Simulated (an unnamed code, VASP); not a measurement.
# SnAs: VASP beside the unnamed code

One calculation is typed for both programs; each brings its own data sets and cutoff. How far apart do they land?

Method: plane waves, with VASP 6.6.1 beside it; relaxation of cell and atoms at r2SCAN with rVV10, in the unnamed code.

**1. The structure**

Symmetry: Fm-3m, No. 225, cubic system. Conventional cell: a = 5.754 Å, b = 5.754 Å, c = 5.754 Å, α = 90.00°, β = 90.00°, γ = 90.00°. Sn has 6 As at 2.88 Å nearest. Nearest to As lie 6 Sn at 2.88 Å. Farther neighbours are not listed.

Structure file:

```cif
data_structure
_symmetry_space_group_name_H-M 'Fm-3m'
_symmetry_Int_Tables_number 225
_cell_length_a 5.7537
_cell_length_b 5.7537
_cell_length_c 5.7537
_cell_angle_alpha 90.000
_cell_angle_beta 90.000
_cell_angle_gamma 90.000
_cell_volume 190.48
loop_
_atom_site_label
_atom_site_type_symbol
_atom_site_symmetry_multiplicity
_atom_site_Wyckoff_symbol
_atom_site_fract_x
_atom_site_fract_y
_atom_site_fract_z
_atom_site_occupancy
Sn1 Sn 4 b 0.50000 0.00000 0.00000 1
As1 As 4 a 0.00000 0.00000 0.00000 1
```

**2. VASP: relaxation of cell and atoms, r2SCAN with rVV10**

The relaxed volume is the usual yardstick between codes: its relative difference is about their pressure difference at one cell divided by the bulk modulus.

Lines of VASP's logs that name or quote its potential files are left out.

Input file INCAR:

```
SYSTEM = SnAs
PREC = Accurate
ENCUT = 450
EDIFF = 1E-06
NELM = 100
ISMEAR = 1
SIGMA = 0.1
LREAL = .FALSE.
ALGO = Normal
METAGGA = R2SCAN
LUSE_VDW = .TRUE.
IVDW_NL = 2
BPARAM = 11.95
CPARAM = 0.0093
LASPH = .TRUE.
NBANDS = 15
LORBIT = 11
LWAVE = .FALSE.
LCHARG = .FALSE.
KPAR = 2
IBRION = 2
NSW = 50
ISIF = 3
EDIFFG = -0.01
```

Input file POSCAR:

```
SnAs
1.0
    0.0000000000      2.8768709376      2.8768709376
    2.8768709376      0.0000000000      2.8768709376
    2.8768709376      2.8768709376      0.0000000000
Sn As
1 1
Direct
    0.5000000000      0.5000000000      0.5000000000
    0.0000000000      0.0000000000      0.0000000000
```

Input file KPOINTS:

```
Automatic mesh
0
Gamma
8 8 8
0 0 0
```

The projector-augmented-wave data sets are Sn_d and As (PBE family, release 64).

Launch:

```bash
mpirun -np 2 vasp_std
```

Numbers of over 12 decimals in the logs are rounded to 6 here.

Output:

```text
[banner, memory and clock lines left out]
running    2 mpi-ranks, on    1 nodes
 distrk:  each k-point on    1 cores,    2 groups
 distr:  one band on    1 cores,    1 groups

 POSCAR found type information on POSCAR SnAs
 POSCAR found :  2 types and       2 ions
|                                                                             |
|               ----> ADVICE to this user running VASP <----                  |
|                                                                             |
|     You have switched on vdW-DFT.                                           |
|     This routine was written and supplied by Jiri Klimes. We recommend      |
|     that you carefully read and cite the following publications:            |
|       J. Klimes, D.R. Bowler, A. Michelides                                 |
|          J. Phys.: Cond Matt. 22 022201 (2010)                              |
|       J. Klimes, D.R. Bowler, A. Michelides                                 |
|          Phys. Rev. B. 83, 195131 (2011)                                    |
|     and references therein.                                                 |
|                                                                             |

|                                                                             |
|               ----> ADVICE to this user running VASP <----                  |
|                                                                             |
|     You enforced a specific xc type in the INCAR file but a different       |
|     [... a line on the potential file left out ...]
|     I HOPE YOU KNOW WHAT YOU ARE DOING!                                     |
|                                                                             |

 LDA part: xc-table for (None), standard interpolation
 POSCAR, INCAR and KPOINTS ok, starting setup
 FFT: planning ... GRIDC
 FFT: planning ... GRID_SOFT
 FFT: planning ... GRID
 WAVECAR not read
 entering main loop
       N       E                     dE             d eps       ncg     rms          rms(c)
Total rVV10 correction in eV:      0.4362375    21.5668748
Total rVV10 correction in eV:      0.4362375    21.5668748
DAV:   1     0.720510640570E+02    0.72051E+02   -0.92955E+03   877   0.150E+03
DAV:   2    -0.336895060297E+02   -0.10574E+03   -0.10301E+03   954   0.354E+02
DAV:   3    -0.418313911658E+02   -0.81419E+01   -0.80611E+01  1073   0.853E+01
DAV:   4    -0.420138847368E+02   -0.18249E+00   -0.18246E+00  1039   0.138E+01
DAV:   5    -0.420194558100E+02   -0.55711E-02   -0.55710E-02  1178   0.239E+00    0.353E+00
Total rVV10 correction in eV:      0.4378114    21.5668762
Total rVV10 correction in eV:      0.4378114    21.5668762
DAV:   6    -0.390761234555E+02    0.29433E+01   -0.83963E-01  1066   0.152E+01    0.208E+00
Total rVV10 correction in eV:      0.4413587    21.5668762
Total rVV10 correction in eV:      0.4413587    21.5668762
DAV:   7    -0.390737313512E+02    0.23921E-02   -0.85506E-02  1024   0.186E+00    0.919E-01
Total rVV10 correction in eV:      0.4427005    21.5668762
Total rVV10 correction in eV:      0.4427005    21.5668762
DAV:   8    -0.390766348491E+02   -0.29035E-02   -0.54781E-03  1024   0.778E-01    0.294E-01
Total rVV10 correction in eV:      0.4434053    21.5668762
Total rVV10 correction in eV:      0.4434053    21.5668762
DAV:   9    -0.390771280134E+02   -0.49316E-03   -0.69216E-04  1059   0.249E-01    0.557E-02
Total rVV10 correction in eV:      0.4434194    21.5668762
Total rVV10 correction in eV:      0.4434194    21.5668762
DAV:  10    -0.390771342716E+02   -0.62582E-05   -0.95824E-05  1122   0.129E-01    0.279E-02
Total rVV10 correction in eV:      0.4434760    21.5668762
Total rVV10 correction in eV:      0.4434760    21.5668762
DAV:  11    -0.390771397790E+02   -0.55074E-05   -0.12978E-05  1129   0.442E-02    0.506E-03
Total rVV10 correction in eV:      0.4435028    21.5668762
Total rVV10 correction in eV:      0.4435028    21.5668762
DAV:  12    -0.390771404857E+02   -0.70669E-06   -0.27335E-06   940   0.270E-02
Total rVV10 correction in eV:      0.4435094    21.5668762
Total rVV10 correction in eV:      0.4435094    21.5668762
Total rVV10 correction in eV:      0.4435106    21.5668762
Total rVV10 correction in eV:      0.4435106    21.5668762
   1 F= -.39077140E+02 E0= -.39076627E+02  d E =-.390771E+02
 curvature:   0.00 expect dE= 0.000E+00 dE for cont linesearch  0.000E+00
 trial: gam= 0.00000 g(F)=  0.961E-60 g(S)=  0.288E-02 ort = 0.000E+00 (trialstep = 0.100E+01)
 search vector abs. value=  0.288E-02
 bond charge predicted
       N       E                     dE             d eps       ncg     rms          rms(c)
Total rVV10 correction in eV:      0.4436776    21.5668762
Total rVV10 correction in eV:      0.4436776    21.5668762
DAV:   1    -0.391081608332E+02   -0.31021E-01   -0.66378E-01  1066   0.138E+01    0.985E-01
Total rVV10 correction in eV:      0.4418718    21.5668757
Total rVV10 correction in eV:      0.4418718    21.5668757
DAV:   2    -0.390841353116E+02    0.24026E-01   -0.39440E-02  1080   0.363E+00    0.448E-01
Total rVV10 correction in eV:      0.4404459    21.5668757
Total rVV10 correction in eV:      0.4404459    21.5668757
DAV:   3    -0.390780322424E+02    0.61031E-02   -0.16802E-02  1118   0.228E+00    0.717E-02
Total rVV10 correction in eV:      0.4402952    21.5668757
Total rVV10 correction in eV:      0.4402952    21.5668757
DAV:   4    -0.390778868983E+02    0.14534E-03   -0.79665E-04   947   0.310E-01    0.279E-02
Total rVV10 correction in eV:      0.4402542    21.5668757
Total rVV10 correction in eV:      0.4402542    21.5668757
DAV:   5    -0.390778848223E+02    0.20760E-05   -0.29742E-05  1203   0.504E-02    0.224E-02
Total rVV10 correction in eV:      0.4401798    21.5668757
Total rVV10 correction in eV:      0.4401798    21.5668757
DAV:   6    -0.390778877357E+02   -0.29134E-05   -0.22910E-05  1295   0.476E-02    0.486E-03
Total rVV10 correction in eV:      0.4401441    21.5668757
Total rVV10 correction in eV:      0.4401441    21.5668757
DAV:   7    -0.390778891469E+02   -0.14111E-05   -0.82249E-06  1080   0.318E-02    0.390E-03
Total rVV10 correction in eV:      0.4401359    21.5668757
Total rVV10 correction in eV:      0.4401359    21.5668757
DAV:   8    -0.390778881956E+02    0.95126E-06   -0.64492E-07   519   0.635E-03
Total rVV10 correction in eV:      0.4401380    21.5668757
Total rVV10 correction in eV:      0.4401380    21.5668757
Total rVV10 correction in eV:      0.4401364    21.5668757
Total rVV10 correction in eV:      0.4401364    21.5668757
   2 F= -.39077888E+02 E0= -.39077235E+02  d E =-.747710E-03
 trial-energy change:   -0.000748  1 .order   -0.000784   -0.002878    0.001311
 step:   0.6758(harm=  0.6871)  dis= 0.00000  next Energy=   -39.078102 (dE=-0.961E-03)
 bond charge predicted
       N       E                     dE             d eps       ncg     rms          rms(c)
Total rVV10 correction in eV:      0.4400840    21.5668757
Total rVV10 correction in eV:      0.4400840    21.5668757
DAV:   1    -0.390813063521E+02   -0.34172E-02   -0.71213E-02  1066   0.464E+00    0.317E-01
Total rVV10 correction in eV:      0.4406641    21.5668759
Total rVV10 correction in eV:      0.4406641    21.5668759
DAV:   2    -0.390788184726E+02    0.24879E-02   -0.40835E-03  1073   0.115E+00    0.146E-01
Total rVV10 correction in eV:      0.4411344    21.5668759
Total rVV10 correction in eV:      0.4411344    21.5668759
DAV:   3    -0.390781625566E+02    0.65592E-03   -0.18273E-03  1111   0.745E-01    0.228E-02
Total rVV10 correction in eV:      0.4411804    21.5668759
Total rVV10 correction in eV:      0.4411804    21.5668759
DAV:   4    -0.390781344769E+02    0.28080E-04   -0.87453E-05   989   0.106E-01    0.897E-03
Total rVV10 correction in eV:      0.4411956    21.5668759
Total rVV10 correction in eV:      0.4411956    21.5668759
DAV:   5    -0.390781315139E+02    0.29630E-05   -0.32103E-06  1086   0.173E-02    0.727E-03
Total rVV10 correction in eV:      0.4412223    21.5668759
Total rVV10 correction in eV:      0.4412223    21.5668759
DAV:   6    -0.390781286865E+02    0.28274E-05   -0.22916E-06   815   0.170E-02    0.158E-03
Total rVV10 correction in eV:      0.4412322    21.5668759
Total rVV10 correction in eV:      0.4412322    21.5668759
DAV:   7    -0.390781275379E+02    0.11486E-05   -0.10923E-06   519   0.149E-02    0.101E-03
Total rVV10 correction in eV:      0.4412367    21.5668759
Total rVV10 correction in eV:      0.4412367    21.5668759
DAV:   8    -0.390781278052E+02   -0.26728E-06   -0.18874E-07   484   0.370E-03
Total rVV10 correction in eV:      0.4412341    21.5668759
Total rVV10 correction in eV:      0.4412341    21.5668759
Total rVV10 correction in eV:      0.4412355    21.5668759
Total rVV10 correction in eV:      0.4412355    21.5668759
   3 F= -.39078128E+02 E0= -.39077521E+02  d E =-.987319E-03
 curvature:  -0.34 expect dE=-0.788E-06 dE for cont linesearch -0.788E-06
 trial: gam= 0.00000 g(F)=  0.163E-58 g(S)=  0.230E-05 ort =-0.813E-04 (trialstep = 0.935E+00)
 search vector abs. value=  0.230E-05
 reached required accuracy - stopping structural energy minimisation
```

OUTCAR, selected parts (step 2):

```text
ion  position               nearest neighbor table
   1  0.500  0.500  0.500-   2 2.88   2 2.88   2 2.88   2 2.88   2 2.88   2 2.88
   2  0.000  0.000  0.000-   1 2.88   1 2.88   1 2.88   1 2.88   1 2.88   1 2.88

  LATTYP: Found a face centered cubic cell.
 ALAT       =     5.7537418752

 Subroutine GETGRP returns: Found 48 space group operations
 (whereof 48 operations were pure point group operations)

The static configuration has the point symmetry O_h .

 Found     29 irreducible k-points:

   k-points           NKPTS =     29   k-points in BZ     NKDIM =     29   number of bands    NBANDS=     15

   dimension x,y,z NGX =    28 NGY =   28 NGZ =   28
   dimension x,y,z NGXF=    56 NGYF=   56 NGZF=   56

   ENCUT  =  450.0 eV  33.07 Ry    5.75 a.u.   7.04  7.04  7.04*2*pi/ulx,y,z

   NELECT =      19.0000    total number of electrons

 k-points in reciprocal lattice and weights: Automatic mesh
   0.00000000  0.00000000  0.00000000       0.002
   0.12500000  0.00000000  0.00000000       0.016
   0.25000000  0.00000000  0.00000000       0.016
   0.37500000  0.00000000  0.00000000       0.016
   0.50000000  0.00000000  0.00000000       0.008
   0.12500000  0.12500000  0.00000000       0.012
   0.25000000  0.12500000  0.00000000       0.047
   0.37500000  0.12500000  0.00000000       0.047
   0.50000000  0.12500000  0.00000000       0.047
[...]
-0.37500000  0.50000000  0.12500000       0.023
  -0.25000000  0.50000000  0.25000000       0.012

 average (electrostatic) potential at core
       1-105.8117       2 -52.1977

 E-fermi :   6.8556

 k-point     1 :       0.0000    0.0000    0.0000
  band No.  band energies     occupation
    ...
      6      -6.8542      2.00000
      7       4.4056      2.00000
      8       5.6354      2.00000
      9       5.6354      2.00000
     10       5.6354      2.00000
     11      12.6721      0.00000
     12      12.6722      0.00000
     13      12.6722      0.00000
     14      13.2755      0.00000
     15      13.2755      0.00000

 k-point     2 :       0.1250    0.0000    0.0000
  band No.  band energies     occupation
    ...
      6      -6.6601      2.00000
      7       2.8640      2.00000
      8       5.6624      2.00000
      9       5.6624      2.00000
     10       6.8106      1.68308
     11      11.5825      0.00000
     12      11.5825      0.00000
     13      11.7192      0.00000
     14      13.3631      0.00000
     15      13.7266      0.00000

 k-point     3 :       0.2500    0.0000    0.0000
  band No.  band energies     occupation
    ...
      5     -15.3604      2.00000
      6      -6.0966      2.00000
      7       0.8142      2.00000
      8       5.7740      2.00000
      9       5.7740      2.00000
     10       7.7260     -0.00000
     11      10.0320      0.00000
     12      10.0320      0.00000
     13      10.5892      0.00000
     14      13.9478      0.00000
    ...

  Total        0.0056348      0.0056348      0.0056348      0.0000000      0.0000000     -0.0000000
  in kB        0.1914449      0.1914449      0.1914449      0.0000000      0.0000000     -0.0000000
  external PRESSURE =       0.1914449 kB  Pullay stress =       0.0000000 kB

  energy-cutoff  :      450.00
  volume of cell :       47.16
      direct lattice vectors                 reciprocal lattice vectors
    -0.000000000  2.867518534  2.867518534    -0.174366789  0.174366789  0.174366789
     2.867518534  0.000000000  2.867518534     0.174366789 -0.174366789  0.174366789
     2.867518534  2.867518534  0.000000000     0.174366789  0.174366789 -0.174366789

 POSITION                                       TOTAL-FORCE (eV/Angst)
 -----------------------------------------------------------------------------------
      2.86752      2.86752      2.86752         0.000000     -0.000000      0.000000
      0.00000      0.00000      0.00000        -0.000000      0.000000     -0.000000
 -----------------------------------------------------------------------------------
    total drift:                                0.000000      0.000000      0.000000

  FREE ENERGIE OF THE ION-ELECTRON SYSTEM (eV)
  ---------------------------------------------------
  free  energy   TOTEN  =       -39.0781278052 eV

  energy  without entropy=      -39.0763071722  energy(sigma->0) =      -39.07752093

 reached required accuracy - stopping structural energy minimisation

 total charge
# of ion       s       p       d       tot
------------------------------------------
    1        1.197   0.965  10.013  12.175
    2        1.256   1.490   0.034   2.780
--------------------------------------------------
tot          2.453   2.455  10.047  14.955

[... 3 further parts left out ...]
```

This run has no spin polarisation. Its electron count is odd, so without a moment it is a metal by construction.

[end of part 1 of 2]

[Lines on the potential files, build, host, timing and source positions are cut from VASP's logs without a mark.]

[Logs are printed without paths, hosts, clocks, repeated set-up lines and the standing remarks that a program may print on its own settings, such as how far it seeks lower states.]

[Hosts, paths, dates, database ids (printed as entryN), source tags and the programs' standing remarks are cut or masked in the printed files.]
